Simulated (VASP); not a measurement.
**A few sheets of CaHCl: relaxation and electronic structure**

Wanted: how a few sheets of CaHCl relaxes, and what it costs to take an electron out.

Method: LDA; plane waves and PAW (Cl, Ca_pv, H), in VASP 6.6.1.

## Step 1: The structure

The cell holds 18 atoms: 6 Cl, 6 Ca and 6 H. Its edges and angles: a = 3.851 Å, b = 3.851 Å, c = 32.907 Å, α = 90.0°, β = 90.0°, γ = 90.0°. It derives from CaHCl. A few sheets cut from a layered arrangement of the crystal. Vacuum lies along c.

## Step 2: Relaxing the slab

All atoms relax at the fixed cell.

INCAR

```
SYSTEM = CaHCl
PREC = Normal
ENCUT = 300
EDIFF = 1E-05
NELM = 120
ISMEAR = 0
SIGMA = 0.05
LREAL = Auto
ALGO = Fast
GGA = CA
NBANDS = 66
LORBIT = 11
LWAVE = .FALSE.
LCHARG = .FALSE.
KPAR = 4
IBRION = 2
NSW = 40
ISIF = 2
EDIFFG = -0.03
POTIM = 0.4
MAXMIX = 40
IDIPOL = 3
LDIPOL = .TRUE.
DIPOL = 0.5 0.5 0.5
```

POSCAR

```
CaHCl
1.0
    3.8510000000      0.0000000000      0.0000000000
    0.0000000000      3.8510000000      0.0000000000
    0.0000000000      0.0000000000     32.9072100000
Cl Ca H
6 6 6
Direct
    0.5000000000      0.0000000000      0.7720864210
    0.0000000000      0.5000000000      0.6449042630
    0.5000000000      0.0000000000      0.5635910790
    0.0000000000      0.5000000000      0.4364089210
    0.5000000000      0.0000000000      0.3550957370
    0.0000000000      0.5000000000      0.2279135790
    0.0000000000      0.5000000000      0.7389356620
    0.5000000000      0.0000000000      0.6780550220
    0.0000000000      0.5000000000      0.5304403200
    0.5000000000      0.0000000000      0.4695596800
    0.0000000000      0.5000000000      0.3219449780
    0.5000000000      0.0000000000      0.2610643380
    0.5000000000      0.5000000000      0.7084953420
    0.0000000000      0.0000000000      0.7084953420
    0.5000000000      0.5000000000      0.5000000000
    0.0000000000      0.0000000000      0.5000000000
    0.5000000000      0.5000000000      0.2915046580
    0.0000000000      0.0000000000      0.2915046580
```

KPOINTS

```
Automatic mesh
0
Gamma
6 6 1
0 0 0
```

The projector-augmented-wave data sets are Cl, Ca_pv and H (LDA family, release 64).

Run with:

```
$ mpirun -np 4 vasp_std
```

Log:

```text
[banner, memory and clock lines left out]
running    4 mpi-ranks, on    1 nodes
 distrk:  each k-point on    1 cores,    4 groups
 distr:  one band on    1 cores,    1 groups

 POSCAR found type information on POSCAR ClCaH
 POSCAR found :  3 types and      18 ions
 LDA part: xc-table for (Slater(with rela. corr.)+CA(PZ))
 , standard interpolation
 POSCAR, INCAR and KPOINTS ok, starting setup
 FFT: planning ... GRIDC
 FFT: planning ... GRID_SOFT
 FFT: planning ... GRID
 WAVECAR not read
 entering main loop
       N       E                     dE             d eps       ncg     rms          rms(c)
DAV:   1     0.127585641614E+04    0.12759E+04   -0.24209E+04  1654   0.153E+03
DAV:   2     0.324413210551E+03   -0.95144E+03   -0.91616E+03  1320   0.526E+02
DAV:   3    -0.210908219151E+02   -0.34550E+03   -0.32963E+03  1872   0.232E+02
DAV:   4    -0.774604207012E+02   -0.56370E+02   -0.55590E+02  2088   0.111E+02
DAV:   5    -0.801198062041E+02   -0.26594E+01   -0.26442E+01  2048   0.296E+01    0.124E+01
RMM:   6    -0.763706516633E+02    0.37492E+01   -0.58814E+00  1853   0.113E+01    0.651E+00
RMM:   7    -0.751726748446E+02    0.11980E+01   -0.82350E+00  2011   0.866E+00    0.184E+00
RMM:   8    -0.751621631840E+02    0.10512E-01   -0.49006E-01  1861   0.435E+00    0.956E-01
RMM:   9    -0.751667118624E+02   -0.45487E-02   -0.22992E-01  2040   0.195E+00    0.321E-01
RMM:  10    -0.751695843312E+02   -0.28725E-02   -0.40706E-02  1972   0.885E-01    0.218E-01
RMM:  11    -0.751723583060E+02   -0.27740E-02   -0.15783E-02  1991   0.534E-01    0.102E-01
RMM:  12    -0.751728622871E+02   -0.50398E-03   -0.51372E-03  2077   0.314E-01    0.747E-02
RMM:  13    -0.751746138319E+02   -0.17515E-02   -0.23287E-03  2058   0.189E-01    0.405E-02
RMM:  14    -0.751748900926E+02   -0.27626E-03   -0.89620E-04  2061   0.114E-01    0.192E-02
RMM:  15    -0.751755569645E+02   -0.66687E-03   -0.41472E-04  1814   0.826E-02    0.131E-02
RMM:  16    -0.751756520728E+02   -0.95108E-04   -0.15910E-04  1576   0.579E-02    0.659E-03
RMM:  17    -0.751757495296E+02   -0.97457E-04   -0.73530E-05  1377   0.416E-02    0.458E-03
RMM:  18    -0.751758129834E+02   -0.63454E-04   -0.49055E-05  1246   0.398E-02    0.480E-03
RMM:  19    -0.751758294114E+02   -0.16428E-04   -0.19955E-05  1086   0.295E-02    0.539E-03
RMM:  20    -0.751758811206E+02   -0.51709E-04   -0.17958E-05  1056   0.294E-02    0.441E-03
RMM:  21    -0.751759111092E+02   -0.29989E-04   -0.19123E-05   979   0.230E-02    0.226E-03
RMM:  22    -0.751759165082E+02   -0.53990E-05   -0.15258E-05   954   0.249E-02
   1 F= -.75175917E+02 E0= -.75175917E+02  d E =-.751759E+02
 curvature:   0.00 expect dE= 0.000E+00 dE for cont linesearch  0.000E+00
 trial: gam= 0.00000 g(F)=  0.233E+00 g(S)=  0.000E+00 ort = 0.000E+00 (trialstep = 0.100E+01)
 search vector abs. value=  0.233E+00
 bond charge predicted
       N       E                     dE             d eps       ncg     rms          rms(c)
DAV:   1    -0.751794146031E+02   -0.35035E-02   -0.81995E+00  2138   0.270E+01    0.923E-01
RMM:   2    -0.753212466195E+02   -0.14183E+00   -0.14647E+00  1892   0.648E+00    0.567E-01
RMM:   3    -0.753765636553E+02   -0.55317E-01   -0.54286E-01  1979   0.315E+00    0.322E-01
RMM:   4    -0.753844956501E+02   -0.79320E-02   -0.86546E-02  2012   0.138E+00    0.306E-01
RMM:   5    -0.753852848125E+02   -0.78916E-03   -0.17380E-02  1971   0.654E-01    0.157E-01
RMM:   6    -0.753861339717E+02   -0.84916E-03   -0.78369E-03  1924   0.531E-01    0.184E-01
RMM:   7    -0.753858851184E+02    0.24885E-03   -0.36712E-03  2041   0.246E-01    0.946E-02
RMM:   8    -0.753860927183E+02   -0.20760E-03   -0.32431E-03  1848   0.395E-01    0.144E-01
RMM:   9    -0.753861186734E+02   -0.25955E-04   -0.69816E-04  1916   0.117E-01    0.933E-02
RMM:  10    -0.753862781453E+02   -0.15947E-03   -0.75624E-04  1876   0.132E-01    0.361E-02
RMM:  11    -0.753863042751E+02   -0.26130E-04   -0.16189E-04  1885   0.594E-02    0.206E-02
RMM:  12    -0.753863404622E+02   -0.36187E-04   -0.58618E-05  1313   0.461E-02    0.932E-03
RMM:  13    -0.753863733650E+02   -0.32903E-04   -0.41303E-05  1077   0.389E-02    0.122E-02
RMM:  14    -0.753863763699E+02   -0.30049E-05   -0.15654E-05   990   0.367E-02
   2 F= -.75386376E+02 E0= -.75386376E+02  d E =-.210460E+00
[... from here on, the cycles between the ionic steps are left out ...]
   3 F= -.75751693E+02 E0= -.75751693E+02  d E =-.575777E+00
[...]
WARNING in EDDRMM: call to ZHEGV failed, returncode =   8  4     39
   4 F= -.75788613E+02 E0= -.75788613E+02  d E =-.612696E+00
   5 F= -.75921948E+02 E0= -.75921948E+02  d E =-.133335E+00
   6 F= -.76155527E+02 E0= -.76155527E+02  d E =-.366914E+00
   7 F= -.76174339E+02 E0= -.76174339E+02  d E =-.385726E+00
   8 F= -.76174846E+02 E0= -.76174846E+02  d E =-.386234E+00
   9 F= -.76174832E+02 E0= -.76174832E+02  d E =-.386219E+00
  10 F= -.76183813E+02 E0= -.76183813E+02  d E =-.898151E-02
  11 F= -.76194104E+02 E0= -.76194104E+02  d E =-.192725E-01
  12 F= -.76199531E+02 E0= -.76199531E+02  d E =-.542685E-02
  13 F= -.76213854E+02 E0= -.76213854E+02  d E =-.197502E-01
  14 F= -.76233257E+02 E0= -.76233257E+02  d E =-.391524E-01
[...]
WARNING in EDDRMM: call to ZHEGV failed, returncode =   8  4     44
[...]
WARNING in EDDRMM: call to ZHEGV failed, returncode =   6  3     46
  15 F= -.76236155E+02 E0= -.76236155E+02  d E =-.420511E-01
  16 F= -.76240718E+02 E0= -.76240718E+02  d E =-.466139E-01
  17 F= -.76247835E+02 E0= -.76247835E+02  d E =-.711658E-02
  18 F= -.76268683E+02 E0= -.76268683E+02  d E =-.279653E-01
[...]
WARNING in EDDRMM: call to ZHEGV failed, returncode =   6  3     31
  19 F= -.76305207E+02 E0= -.76305207E+02  d E =-.644888E-01
  20 F= -.76353699E+02 E0= -.76353699E+02  d E =-.112981E+00
[...]
WARNING in EDDRMM: call to ZHEGV failed, returncode =   6  3     42
[...]
WARNING in EDDRMM: call to ZHEGV failed, returncode =   6  3     37
  21 F= -.76308634E+02 E0= -.76308634E+02  d E =-.679162E-01
  22 F= -.76364068E+02 E0= -.76364068E+02  d E =-.123350E+00
  23 F= -.76383592E+02 E0= -.76383592E+02  d E =-.195237E-01
  24 F= -.76386313E+02 E0= -.76386313E+02  d E =-.222446E-01
  25 F= -.76387314E+02 E0= -.76387314E+02  d E =-.232458E-01
  26 F= -.76387287E+02 E0= -.76387287E+02  d E =-.232185E-01
  27 F= -.76389406E+02 E0= -.76389406E+02  d E =-.211897E-02
  28 F= -.76389729E+02 E0= -.76389729E+02  d E =-.244213E-02
[...]
WARNING in EDDRMM: call to ZHEGV failed, returncode =   6  3     46
  29 F= -.76389690E+02 E0= -.76389690E+02  d E =-.240299E-02
  30 F= -.76389738E+02 E0= -.76389738E+02  d E =-.245164E-02
  31 F= -.76389721E+02 E0= -.76389721E+02  d E =-.243386E-02
 curvature:  -1.25 expect dE=-0.379E-03 dE for cont linesearch -0.706E-04
 ZBRENT: accuracy reached
 trial: gam= 0.06034 g(F)=  0.304E-03 g(S)=  0.000E+00 ort = 0.241E-03 (trialstep = 0.337E+01)
 search vector abs. value=  0.336E-03
 bond charge predicted
       N       E                     dE             d eps       ncg     rms          rms(c)
DAV:   1    -0.763875944082E+02    0.21233E-02   -0.21584E-01  1926   0.250E+00    0.179E-01
RMM:   2    -0.763905598907E+02   -0.29655E-02   -0.29503E-02  1941   0.771E-01    0.202E-01
RMM:   3    -0.763902277486E+02    0.33214E-03   -0.45761E-03  1944   0.355E-01    0.102E-01
RMM:   4    -0.763904287267E+02   -0.20098E-03   -0.96206E-04  1871   0.183E-01    0.892E-02
RMM:   5    -0.763902955439E+02    0.13318E-03   -0.39811E-04  1950   0.836E-02    0.930E-02
RMM:   6    -0.763902810752E+02    0.14469E-04   -0.25884E-04  1717   0.547E-02    0.740E-02
RMM:   7    -0.763903475481E+02   -0.66473E-04   -0.18584E-04  1568   0.496E-02    0.843E-02
RMM:   8    -0.763903519469E+02   -0.43988E-05   -0.50579E-05  1449   0.420E-02
  32 F= -.76390352E+02 E0= -.76390352E+02  d E =-.631443E-03
 trial-energy change:   -0.000631  1 .order   -0.000668   -0.001073   -0.000264
 step:   4.4718(harm=  4.4718)  dis= 0.00823  next Energy=   -76.390432 (dE=-0.711E-03)
 reached required accuracy - stopping structural energy minimisation
```

Run time: 6 min. Hardware: 4 MPI ranks of Intel Xeon 6975P-C (Granite Rapids), shared host; peak memory 1 GiB; 24 min of CPU time.

Lines that name or quote the potential files are left out of all logs, and their timing lines are given in words.

OUTCAR, selected parts (step 2):

```text
ion  position               nearest neighbor table
   1  0.500  0.000  0.772-   7 2.93   7 2.93   7 2.93   7 2.93   8 3.09
   2  0.000  0.500  0.645-   8 2.93   8 2.93   8 2.93   8 2.93   7 3.09
   3  0.500  0.000  0.564-   9 2.93   9 2.93   9 2.93   9 2.93  10 3.09
   4  0.000  0.500  0.436-  10 2.93  10 2.93  10 2.93  10 2.93   9 3.09
   5  0.500  0.000  0.355-  11 2.93  11 2.93  11 2.93  11 2.93  12 3.09
   6  0.000  0.500  0.228-  12 2.93  12 2.93  12 2.93  12 2.93  11 3.09
   7  0.000  0.500  0.739-  13 2.17  14 2.17  14 2.17  13 2.17   1 2.93   1 2.93   1 2.93   1 2.93
                             2 3.09   8 3.38   8 3.38   8 3.38   8 3.38
   8  0.500  0.000  0.678-  13 2.17  14 2.17  13 2.17  14 2.17   2 2.93   2 2.93   2 2.93   2 2.93
                             1 3.09   7 3.38   7 3.38   7 3.38   7 3.38
   9  0.000  0.500  0.530-  15 2.17  16 2.17  16 2.17  15 2.17   3 2.93   3 2.93   3 2.93   3 2.93
                             4 3.09  10 3.38  10 3.38  10 3.38  10 3.38
  10  0.500  0.000  0.470-  15 2.17  16 2.17  15 2.17  16 2.17   4 2.93   4 2.93   4 2.93   4 2.93
                             3 3.09   9 3.38   9 3.38   9 3.38   9 3.38
  11  0.000  0.500  0.322-  17 2.17  18 2.17  18 2.17  17 2.17   5 2.93   5 2.93   5 2.93   5 2.93
                             6 3.09  12 3.38  12 3.38  12 3.38  12 3.38
  12  0.500  0.000  0.261-  17 2.17  18 2.17  17 2.17  18 2.17   6 2.93   6 2.93   6 2.93   6 2.93
                             5 3.09  11 3.38  11 3.38  11 3.38  11 3.38
  13  0.500  0.500  0.708-   8 2.17   8 2.17   7 2.17   7 2.17
  14  0.000  0.000  0.708-   8 2.17   8 2.17   7 2.17   7 2.17
  15  0.500  0.500  0.500-   9 2.17  10 2.17  10 2.17   9 2.17
  16  0.000  0.000  0.500-   9 2.17  10 2.17   9 2.17  10 2.17
  17  0.500  0.500  0.292-  11 2.17  11 2.17  12 2.17  12 2.17
  18  0.000  0.000  0.292-  11 2.17  11 2.17  12 2.17  12 2.17

  LATTYP: Found a simple tetragonal cell.
 ALAT       =     3.8510000000
 C/A-ratio  =     8.5451077642

 Subroutine GETGRP returns: Found 16 space group operations
 (whereof  8 operations were pure point group operations)

The static configuration has the point symmetry D_2d.
 The point group associated with its full space group is D_4h.

 Found     10 irreducible k-points:

   k-points           NKPTS =     10   k-points in BZ     NKDIM =     10   number of bands    NBANDS=     66

   dimension x,y,z NGX =    16 NGY =   16 NGZ =  140
   dimension x,y,z NGXF=    32 NGYF=   32 NGZF=  280

   ENCUT  =  300.0 eV  22.05 Ry    4.70 a.u.   5.44  5.44 46.47*2*pi/ulx,y,z

   NELECT =      96.0000    total number of electrons

 k-points in reciprocal lattice and weights: Automatic mesh
   0.00000000  0.00000000  0.00000000       0.028
   0.16666667  0.00000000  0.00000000       0.111
   0.33333333  0.00000000  0.00000000       0.111
   0.50000000  0.00000000  0.00000000       0.056
   0.16666667  0.16666667  0.00000000       0.111
   0.33333333  0.16666667  0.00000000       0.222
   0.50000000  0.16666667  0.00000000       0.111
   0.33333333  0.33333333  0.00000000       0.111
   0.50000000  0.33333333  0.00000000       0.111
   0.50000000  0.50000000  0.00000000       0.028

 dipolmoment           0.000000      0.000000      0.000000 electrons x Angstroem

 average (electrostatic) potential at core
       1 -99.4671       2 -99.8303       3 -99.8238       4 -99.8238       5 -99.8303
       6 -99.4671       7 -49.5820       8 -49.4091       9 -49.4263      10 -49.4263
      11 -49.4091      12 -49.5820      13 -34.1358      14 -34.1358      15 -34.1156
      16 -34.1156      17 -34.1358      18 -34.1358

 E-fermi :  -1.2063

 k-point     1 :       0.0000    0.0000    0.0000
  band No.  band energies     occupation
    ...
     44      -1.9440      2.00000
     45      -1.6368      2.00000
     46      -1.6040      2.00000
     47      -1.5940      2.00000
     48      -1.5474      2.00000
     49       2.2294      0.00000
     50       2.4812      0.00000
     51       2.6809      0.00000
     52       3.1506      0.00000
     53       3.2100      0.00000
    ...

 k-point     2 :       0.1667    0.0000    0.0000
  band No.  band energies     occupation
    ...
     44      -1.8382      2.00000
     45      -1.7092      2.00000
     46      -1.5693      2.00000
     47      -1.5263      2.00000
     48      -1.4819      2.00000
     49       2.7144      0.00000
     50       2.8796      0.00000
     51       3.0253      0.00000
     52       3.1301      0.00000
     53       3.2466      0.00000
    ...

 k-point     3 :       0.3333    0.0000    0.0000
  band No.  band energies     occupation
    ...
     44      -1.8564      2.00000
     45      -1.7588      2.00000
     46      -1.6625      2.00000
     47      -1.5760      2.00000
     48      -1.5491      2.00000
     49       3.1750      0.00000
     50       3.2656      0.00000
     51       3.4513      0.00000
     52       3.4641      0.00000
     53       3.5271      0.00000
    ...

  Total       -9.4722900     -9.4722900     -1.9477006      0.0000000      0.0000000     -0.0000000
  in kB      -31.0976425    -31.0976425     -6.3943246      0.0000000      0.0000000     -0.0000000
  external PRESSURE =     -22.8632032 kB  Pullay stress =       0.0000000 kB

  energy-cutoff  :      300.00
  volume of cell :      488.02
      direct lattice vectors                 reciprocal lattice vectors
     3.851000000  0.000000000  0.000000000     0.259672812  0.000000000  0.000000000
     0.000000000  3.851000000  0.000000000     0.000000000  0.259672812  0.000000000
     0.000000000  0.000000000 32.907210000     0.000000000  0.000000000  0.030388477

 POSITION                                       TOTAL-FORCE (eV/Angst)
 -----------------------------------------------------------------------------------
      1.92550      0.00000     25.13180        -0.000000     -0.000000     -0.013655
      3.85100      1.92550     20.60710        -0.000000      0.000000     -0.010256
      1.92550      3.85100     18.69131         0.000000      0.000000      0.003791
      3.85100      1.92550     14.21590         0.000000     -0.000000     -0.003791
      1.92550      0.00000     12.30011        -0.000000     -0.000000      0.010256
      0.00000      1.92550      7.77541        -0.000000      0.000000      0.013655
      0.00000      1.92550     24.07437        -0.000000      0.000000     -0.017356
      1.92550      0.00000     21.58368        -0.000000     -0.000000      0.004730
      0.00000      1.92550     17.71545        -0.000000     -0.000000     -0.004842
      1.92550      0.00000     15.19176         0.000000     -0.000000      0.004842
      0.00000      1.92550     11.32353        -0.000000      0.000000     -0.004730
      1.92550      0.00000      8.83284        -0.000000     -0.000000      0.017356
      1.92550      1.92550     22.83315        -0.000000     -0.000000      0.000958
      3.85100      0.00000     22.83315        -0.000000     -0.000000      0.000958
      1.92550      1.92550     16.45360        -0.000000     -0.000000     -0.000000
      3.85100      0.00000     16.45360        -0.000000     -0.000000     -0.000000
      1.92550      1.92550     10.07406        -0.000000     -0.000000     -0.000958
      0.00000      0.00000     10.07406        -0.000000     -0.000000     -0.000958
 -----------------------------------------------------------------------------------
    total drift:                                0.000000      0.000000      0.000000

  FREE ENERGIE OF THE ION-ELECTRON SYSTEM (eV)
  ---------------------------------------------------
  free  energy   TOTEN  =       -76.3903519469 eV

  energy  without entropy=      -76.3903519469  energy(sigma->0) =      -76.39035195

 reached required accuracy - stopping structural energy minimisation

 vacuum level on the upper side and lower side of the slab         4.675         4.675

 total charge
# of ion       s       p       d       tot
------------------------------------------
    1        1.587   3.531   0.000   5.117
    2        1.589   3.552   0.000   5.141
    3        1.589   3.552   0.000   5.141
    4        1.589   3.552   0.000   5.141
    5        1.589   3.552   0.000   5.141
    6        1.587   3.531   0.000   5.117
    7        0.193   6.154   0.496   6.843
    8        0.200   6.168   0.535   6.903
    9        0.199   6.167   0.532   6.898
   10        0.199   6.167   0.532   6.898
   11        0.200   6.168   0.535   6.903
   12        0.193   6.154   0.496   6.843
   13        0.537   0.002   0.000   0.539
   14        0.537   0.002   0.000   0.539
   15        0.536   0.002   0.000   0.537
   16        0.536   0.002   0.000   0.537
   17        0.537   0.002   0.000   0.539
   18        0.537   0.002   0.000   0.539
--------------------------------------------------
tot         13.934  58.259   3.125  75.318

[... 3 further parts left out ...]
```

CONTCAR:

```
CaHCl
   1.00000000000000
     3.8510000000000000    0.0000000000000000    0.0000000000000000
     0.0000000000000000    3.8510000000000000    0.0000000000000000
     0.0000000000000000    0.0000000000000000   32.9072099999999992
  Cl              Ca              H
     6     6     6
Direct
     0.5000000000000000    0.0000000000000000    0.7637170030978442
     1.0000000000000000    0.5000000000000000    0.6262184194414615
     0.5000000000000000    1.0000000000000000    0.5680003360254566
     1.0000000000000000    0.5000000000000000    0.4319996639745432
     0.5000000000000000    0.0000000000000000    0.3737815805585385
     0.0000000000000000    0.5000000000000000    0.2362829969021557
     0.0000000000000000    0.5000000000000000    0.7315833694907914
     0.5000000000000000    0.0000000000000000    0.6558952479013438
     0.0000000000000000    0.5000000000000000    0.5383454021553485
     0.5000000000000000    0.0000000000000000    0.4616545978446516
     0.0000000000000000    0.5000000000000000    0.3441047520986561
     0.5000000000000000    0.0000000000000000    0.2684166305092085
     0.5000000000000000    0.5000000000000000    0.6938646917959460
     1.0000000000000000    0.0000000000000000    0.6938646917959460
     0.5000000000000000    0.5000000000000000    0.5000000000000000
     1.0000000000000000    0.0000000000000000    0.5000000000000000
     0.5000000000000000    0.5000000000000000    0.3061353082040540
     0.0000000000000000    0.0000000000000000    0.3061353082040540
```

The gap is read on the k-mesh alone, so it is an upper bound where the band edges lie off the mesh. The run keeps the 16 symmetry operations of its start, so it cannot find a distortion of lower symmetry.

[end of part 1 of 3]

[Lines on the potential files, build, host, timing and source positions are cut from VASP's logs without a mark.]

[Logs are printed without paths, hosts, clocks, repeated set-up lines and the standing remarks that a program may print on its own settings, such as how far it seeks lower states.]

[Hosts, paths, dates, database ids (printed as entryN), source tags and the programs' standing remarks are cut or masked in the printed files.]

[In band tables of VASP the shares of atoms and orbitals are scaled to a sum of 1 inside the atoms' spheres.]

[Runs that stopped without an error message from VASP are left out.]
